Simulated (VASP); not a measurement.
# Ba4LaTiNb3O15 (P3m1) in VASP: electric field gradients with r2SCAN

Aim: the electric field gradients of Ba4LaTiNb3O15 with r2SCAN.

Program: VASP 6.6.1. These are calculated values, not measurements. Logs are shortened: lines on timing, memory, paths and dates and some standing lists are left out, and cuts for length are marked.

**1. The cell of the first run**

The structure is trigonal, space group P3m1 (No. 156). The conventional cell has a = 5.816 Å, b = 5.816 Å, c = 11.694 Å, α = 90.00°, β = 90.00°, γ = 120.00°. Within 3.6 Å of Ba (site symmetry 3m) lie 12 O at 2.74 to 2.99 Å and 3 Ti at 3.53 Å and 4 Nb at 3.58 to 3.59 Å. Within 3.8 Å of Ba (site symmetry 3m) lie 12 O at 2.85 to 2.91 Å and 6 Nb at 3.58 to 3.62 Å and 1 Ti at 3.74 Å. Ba (site symmetry 3m) has 12 O at 2.80 to 3.00 Å and 4 Nb at 3.55 to 3.74 Å and 3 La at 3.71 Å within 3.8 Å. Ba (site symmetry 3m) has 12 O at 2.85 to 2.92 Å and 5 Nb at 3.55 to 3.74 Å and 3 Ti at 3.62 Å within 3.8 Å. La (site symmetry 3m) has 9 O at 2.43 to 2.98 Å within 3.2 Å. Within 2.5 Å of Ti (site symmetry 3m) lie 6 O at 1.88 to 2.20 Å. Within 2.6 Å of Nb (site symmetry 3m) lie 6 O at 1.99 to 2.09 Å. Nb (site symmetry 3m) has 6 O at 1.94 to 2.16 Å within 2.6 Å.

**2. Electric field gradients, r2SCAN**

The input, POSCAR:

```
Ba4LaTiNb3O15
1.0
    5.8157703788      0.0000000000      0.0000000000
   -2.9078851894      5.0366048906      0.0000000000
    0.0000000000      0.0000000000     11.6940010000
Ba La Ti Nb O
4 1 1 3 15
Direct
    0.6666666667      0.3333333333      0.7911530000
    0.0000000000      0.0000000000      0.2036450000
    0.6666666667      0.3333333333      0.4166100000
    0.3333333333      0.6666666667      0.9988760000
    0.0000000000      0.0000000000      0.5510170000
    0.0000000000      0.0000000000      0.8840450000
    0.6666666667      0.3333333333      0.0971170000
    0.3333333333      0.6666666667      0.3184960000
    0.3333333333      0.6666666667      0.6814030000
    0.0028930000      0.5014465000      0.6068900000
    0.4985535000      0.5014465000      0.6068900000
    0.4985535000      0.9971070000      0.6068900000
    0.6677020000      0.8338510000      0.4007020000
    0.1661490000      0.8338510000      0.4007020000
    0.1661490000      0.3322980000      0.4007020000
    0.9992990000      0.4996495000      0.2033050000
    0.5003505000      0.4996495000      0.2033050000
    0.5003505000      0.0007010000      0.2033050000
    0.6759990000      0.8379995000      0.8047820000
    0.1620005000      0.8379995000      0.8047820000
    0.1620005000      0.3240010000      0.8047820000
    0.8318840000      0.1681160000      0.0035250000
    0.8318840000      0.6637680000      0.0035250000
    0.3362320000      0.1681160000      0.0035250000
```

The input, INCAR.step1:

```
PREC = Accurate ; ENCUT = 520
ISMEAR = -1 ; SIGMA = 0.02
LREAL = Auto ; LASPH = T
NELM = 100 ; NBANDS = 114
GGA = PE ; ALGO = Normal
EDIFF = 1E-4 ; LWAVE = T
LCHARG = F
```

The input, INCAR.step2:

```
PREC = Accurate ; ENCUT = 520
EDIFF = 1E-8 ; ISMEAR = -1
SIGMA = 0.02 ; LREAL = Auto
LASPH = T ; NELM = 100
ALGO = Normal ; ISIF = 2
LWAVE = F ; LCHARG = F
METAGGA = R2SCAN ; LMIXTAU = T
LEFG = T ; NBANDS = 114
ISTART = 1
```

The input, KPOINTS:

```
Automatic mesh
0
Gamma
  5 5 2
```

Potentials or basis: VASP PAW PBE potentials, release 64 (Ba_sv, La, Ti_sv, Nb_sv, O).

Started as:

```console
> cat potpaw_PBE.64/Ba_sv/POTCAR potpaw_PBE.64/La/POTCAR potpaw_PBE.64/Ti_sv/POTCAR potpaw_PBE.64/Nb_sv/POTCAR potpaw_PBE.64/O/POTCAR > POTCAR
> cp INCAR.step1 INCAR
> mpirun -np 1 vasp_std > vasp.out
> cp INCAR.step2 INCAR
> mpirun -np 1 vasp_std > vasp.out
```

OUTCAR:

```text
PREC = Accurate
   ENCUT = 520
   EDIFF = 1E-8
   ISMEAR = -1
   LREAL = Auto
   LASPH = T
   NELM = 100
   ISIF = 2
   METAGGA = R2SCAN
   ISTART = 1

 ion  position               nearest neighbor table
   1  0.667  0.333  0.791-  12 2.74  10 2.74  11 2.74  19 2.91  21 2.91  20 2.91  20 2.91  19 2.91
                            21 2.91  22 2.99  23 2.99  24 2.99   6 3.53   6 3.53   6 3.53   7 3.58
   2  0.000  0.000  0.204-  15 2.85  14 2.85  13 2.85  23 2.89  22 2.89  24 2.89  17 2.91  16 2.91
                            16 2.91  17 2.91  18 2.91  18 2.91   7 3.58   7 3.58   7 3.58   8 3.62
   3  0.667  0.333  0.417-  12 2.80  10 2.80  11 2.80  13 2.91  15 2.91  14 2.91  14 2.91  13 2.91
                            15 2.91  18 3.00  16 3.00  17 3.00   8 3.55   8 3.55   8 3.55   5 3.71
   4  0.333  0.667  0.999-  20 2.85  21 2.85  19 2.85  24 2.91  23 2.91  22 2.91  22 2.91  24 2.91
                            23 2.91  18 2.92  16 2.92  17 2.92   7 3.55   7 3.55   7 3.55   6 3.62
   5  0.000  0.000  0.551-  15 2.43  14 2.43  13 2.43   3 3.71   3 3.71   3 3.71   2 4.06
   6  0.000  0.000  0.884-  21 1.88  20 1.88  19 1.88  23 2.20  22 2.20  24 2.20   1 3.53   1 3.53
                             1 3.53   4 3.62   4 3.62   4 3.62   2 3.74
   7  0.667  0.333  0.097-  22 1.99  23 1.99  24 1.99  18 2.09  16 2.09  17 2.09   4 3.55   4 3.55
                             4 3.55   1 3.58   2 3.58   2 3.58   2 3.58   3 3.74
   8  0.333  0.667  0.318-  14 1.94  15 1.94  13 1.94  18 2.16  16 2.16  17 2.16   3 3.55   3 3.55
                             3 3.55   2 3.62   2 3.62   2 3.62   4 3.74
   9  0.333  0.667  0.681-  12 1.88  10 1.88  11 1.88  20 2.25  21 2.25  19 2.25   1 3.59   1 3.59
                             1 3.59   4 3.71
  10  0.003  0.501  0.607-   9 1.88   1 2.74   3 2.80
  11  0.499  0.501  0.607-   9 1.88   1 2.74   3 2.80
  12  0.499  0.997  0.607-   9 1.88   1 2.74   3 2.80
  13  0.668  0.834  0.401-   8 1.94   5 2.43   2 2.85   3 2.91   3 2.91
  14  0.166  0.834  0.401-   8 1.94   5 2.43   2 2.85   3 2.91   3 2.91
  15  0.166  0.332  0.401-   8 1.94   5 2.43   2 2.85   3 2.91   3 2.91
  16  0.999  0.500  0.203-   7 2.09   8 2.16   2 2.91   2 2.91   4 2.92   3 3.00
  17  0.500  0.500  0.203-   7 2.09   8 2.16   2 2.91   2 2.91   4 2.92   3 3.00
  18  0.500  0.001  0.203-   7 2.09   8 2.16   2 2.91   2 2.91   4 2.92   3 3.00
  19  0.676  0.838  0.805-   6 1.88   9 2.25   4 2.85   1 2.91   1 2.91
  20  0.162  0.838  0.805-   6 1.88   9 2.25   4 2.85   1 2.91   1 2.91
  21  0.162  0.324  0.805-   6 1.88   9 2.25   4 2.85   1 2.91   1 2.91
  22  0.832  0.168  0.004-   7 1.99   6 2.20   2 2.89   4 2.91   4 2.91   1 2.99
  23  0.832  0.664  0.004-   7 1.99   6 2.20   2 2.89   4 2.91   4 2.91   1 2.99
  24  0.336  0.168  0.004-   7 1.99   6 2.20   2 2.89   4 2.91   4 2.91   1 2.99

  LATTYP: Found a hexagonal cell.
 ALAT       =     5.8157703788
 C/A-ratio  =     2.0107398054

  Lattice vectors:

[... 1332 lines left out ...]
  in kB      -56.1573715    -56.1573715    -50.3893958     -0.0000000      0.0000000      0.0000000
  external PRESSURE =     -54.2347129 kB  Pullay stress =       0.0000000 kB

 VOLUME and BASIS-vectors are now :
 -----------------------------------------------------------------------------
  energy-cutoff  :      520.00
  volume of cell :      342.54
      direct lattice vectors                 reciprocal lattice vectors
     5.815770379  0.000000000  0.000000000     0.171946266  0.099273223  0.000000000
    -2.907885189  5.036604891  0.000000000     0.000000000  0.198546446  0.000000000
     0.000000000  0.000000000 11.694001000     0.000000000  0.000000000  0.085513931

 POSITION                                       TOTAL-FORCE (eV/Angst)
 -----------------------------------------------------------------------------------
      2.90789      1.67887      9.25174        -0.000000      0.000000     -0.042039
      0.00000      0.00000      2.38142         0.000000     -0.000000      0.020953
      2.90789      1.67887      4.87184         0.000000      0.000000     -0.029155
     -0.00000      3.35774     11.68086         0.000000      0.000000     -0.005663
      0.00000      0.00000      6.44359        -0.000000      0.000000     -0.050545
      0.00000      0.00000     10.33802         0.000000      0.000000     -0.054966
[... 16 lines left out ...]
      2.90789      3.34314      0.04122        -0.000000     -0.484860      0.332172
      1.46659      0.84673      0.04122         0.419901      0.242430      0.332172
 -----------------------------------------------------------------------------------
    total drift:                                0.000000     -0.000000     -0.026159

  FREE ENERGIE OF THE ION-ELECTRON SYSTEM (eV)
  ---------------------------------------------------
  free  energy   TOTEN  =      -390.8086174057 eV

  energy  without entropy=     -390.8086174057  energy(sigma->0) =     -390.80861741

 Electric field gradients (V/A^2)
---------------------------------------------------------------------
 ion       V_xx      V_yy      V_zz      V_xy      V_xz      V_yz
---------------------------------------------------------------------
   1      14.566    14.565   -29.131    -0.000    -0.000     0.000
   2      11.760    11.760   -23.520    -0.001     0.000    -0.000
   3      11.731    11.730   -23.461    -0.000     0.000    -0.000
   4       2.902     2.901    -5.803    -0.001     0.000    -0.000
   5      26.349    26.349   -52.698     0.000    -0.000     0.000
   6     -10.341   -10.340    20.681     0.001    -0.000     0.000
[... 16 lines left out ...]
  23      -9.452     8.732     0.720     0.001     0.000   -14.199
  24       4.185    -4.905     0.720     7.874    12.297     7.100
---------------------------------------------------------------------

 Electric field gradients after diagonalization (V/A^2)
 (convention: |V_zz| > |V_xx| > |V_yy|)
----------------------------------------------------------------------
 ion       V_xx      V_yy      V_zz     asymmetry (V_yy - V_xx)/ V_zz
----------------------------------------------------------------------
   1      14.566    14.565   -29.131       0.000
   2      11.761    11.759   -23.520       0.000
   3      11.731    11.730   -23.461       0.000
   4       2.902     2.901    -5.803       0.000
   5      26.349    26.349   -52.698       0.000
   6     -10.341   -10.340    20.681       0.000
[... 16 lines left out ...]
  23     -10.027    -9.452    19.480       0.030
  24     -10.027    -9.452    19.480       0.030
----------------------------------------------------------------------

           NMR quadrupolar parameters

 Cq : quadrupolar parameter    Cq=e*Q*V_zz/h
 eta: asymmetry parameters     (V_yy - V_xx)/ V_zz
 Q  : nuclear electric quadrupole moment in mb (millibarn)
----------------------------------------------------------------------
 ion       Cq(MHz)       eta       Q (mb)
----------------------------------------------------------------------
   1      -0.070       0.000       1.000
   2      -0.057       0.000       1.000
   3      -0.057       0.000       1.000
   4      -0.014       0.000       1.000
   5      -0.127       0.000       1.000
   6       0.050       0.000       1.000
[... 16 lines left out ...]
  23       0.047       0.030       1.000
  24       0.047       0.030       1.000
----------------------------------------------------------------------
```

OUTCAR.step1:

```text
PREC = Accurate
   ENCUT = 520
   ISMEAR = -1
   LREAL = Auto
   LASPH = T
   NELM = 100
[... 1393 lines left out ...]
      0.00000      0.00000      6.44359        -0.000000     -0.000000     -0.091180
      0.00000      0.00000     10.33802        -0.000000     -0.000000     -0.056736
[... 16 lines left out ...]
      2.90789      3.34314      0.04122        -0.000000     -0.398640      0.296174
      1.46659      0.84673      0.04122         0.345232      0.199320      0.296174
 -----------------------------------------------------------------------------------
    total drift:                                0.000001     -0.000001     -0.021966

  FREE ENERGIE OF THE ION-ELECTRON SYSTEM (eV)
  ---------------------------------------------------
  free  energy   TOTEN  =      -196.8256369886 eV

  energy  without entropy=     -196.8256369886  energy(sigma->0) =     -196.82563699
```

OSZICAR.step1:

```text
N       E                     dE             d eps       ncg     rms          rms(c)
DAV:   1     0.281626217217E+04    0.28163E+04   -0.91126E+04  2536   0.198E+03
DAV:   2     0.362164761353E+03   -0.24541E+04   -0.22858E+04  2490   0.594E+02
DAV:   3    -0.186879270034E+03   -0.54904E+03   -0.51144E+03  3380   0.259E+02
DAV:   4    -0.236511138960E+03   -0.49632E+02   -0.49205E+02  3368   0.845E+01
DAV:   5    -0.239999454320E+03   -0.34883E+01   -0.34832E+01  4384   0.238E+01    0.427E+01
DAV:   6    -0.196479015692E+03    0.43520E+02   -0.30941E+02  3320   0.587E+01    0.201E+01
DAV:   7    -0.196914248910E+03   -0.43523E+00   -0.47069E+01  3704   0.261E+01    0.998E+00
DAV:   8    -0.196885135447E+03    0.29113E-01   -0.64938E+00  3752   0.114E+01    0.555E+00
DAV:   9    -0.196785566653E+03    0.99569E-01   -0.16677E+00  3472   0.528E+00    0.238E+00
DAV:  10    -0.196829564021E+03   -0.43997E-01   -0.35966E-01  3760   0.242E+00    0.864E-01
DAV:  11    -0.196823869444E+03    0.56946E-02   -0.59145E-02  3824   0.110E+00    0.416E-01
DAV:  12    -0.196825539340E+03   -0.16699E-02   -0.16466E-02  3416   0.531E-01    0.142E-01
DAV:  13    -0.196825543314E+03   -0.39738E-05   -0.19594E-03  3584   0.210E-01    0.846E-02
DAV:  14    -0.196825636989E+03   -0.93675E-04   -0.64629E-04  2672   0.100E-01
   1 F= -.19682564E+03 E0= -.19682564E+03  d E =-.308220E-12
```

Run time: 50 min. Hardware: 1 thread of Intel Xeon 6975P-C (Granite Rapids), shared host; peak memory 0.7 GiB.

Results:

- Free energy: -390.8086 eV
- Pressure: -5.4 GPa
- Largest force: 0.813 eV/Å
- Band gap on the k mesh: 3.01 eV (least direct gap 3.02 eV)
- Largest electric field gradient by atom: Ba -29.1, -23.5, -5.8 (each value once); La -52.7; Ti +20.7; Nb +7.6, +30.5, +54.8; O +27.4, -19.8, +26.3, +22.3, +19.5 (each value once) V/Å²

Forces on the atoms (eV/Å):
```
Ba   0.000  0.000 -0.042
Ba   0.000  0.000  0.021
Ba   0.000  0.000 -0.029
Ba   0.000  0.000 -0.006
La   0.000  0.000 -0.051
Ti   0.000  0.000 -0.055
Nb   0.000  0.000 -0.182
Nb   0.000  0.000  0.487
Nb   0.000  0.000 -0.579
O    0.622  0.359  0.369
O   -0.622  0.359  0.369
O    0.000 -0.718  0.369
O   -0.594 -0.343 -0.436
O    0.594 -0.343 -0.436
O    0.000  0.686 -0.436
O   -0.116 -0.067 -0.058
O    0.116 -0.067 -0.058
O    0.000  0.134 -0.058
O   -0.048 -0.028 -0.061
O    0.048 -0.028 -0.061
O    0.000  0.056 -0.061
O   -0.420  0.242  0.332
O    0.000 -0.485  0.332
O    0.420  0.242  0.332
```

Electric field gradients, principal values (V/Å²):
```csv
atom,least,middle,greatest (by size)
1 Ba,14.565,14.566,-29.131
2 Ba,11.759,11.761,-23.520
3 Ba,11.730,11.731,-23.461
4 Ba,2.901,2.902,-5.803
5 La,26.349,26.349,-52.698
6 Ti,-10.340,-10.341,20.681
7 Nb,-3.785,-3.786,7.571
8 Nb,-15.240,-15.241,30.482
9 Nb,-27.387,-27.388,54.776
10 O,-0.011,-27.437,27.447
11 O,-0.010,-27.438,27.448
12 O,-0.011,-27.437,27.447
13 O,6.264,13.486,-19.750
14 O,6.264,13.486,-19.750
15 O,6.264,13.486,-19.750
16 O,-11.352,-14.940,26.292
17 O,-11.352,-14.939,26.291
18 O,-11.352,-14.940,26.292
19 O,-5.653,-16.650,22.303
20 O,-5.653,-16.649,22.302
21 O,-5.653,-16.650,22.303
22 O,-9.452,-10.028,19.479
23 O,-9.452,-10.027,19.480
24 O,-9.452,-10.027,19.480
```

Caveat: the cell stands under tension; without QUAD_EFG the Cq values of the log hold for a quadrupole moment of 1 mb, not for the nuclei; the PAW data sets were made with another functional, which shifts forces and pressure a little; spin-orbit coupling is left out, which moves the levels of the heavy elements. A k mesh can miss the band edges.
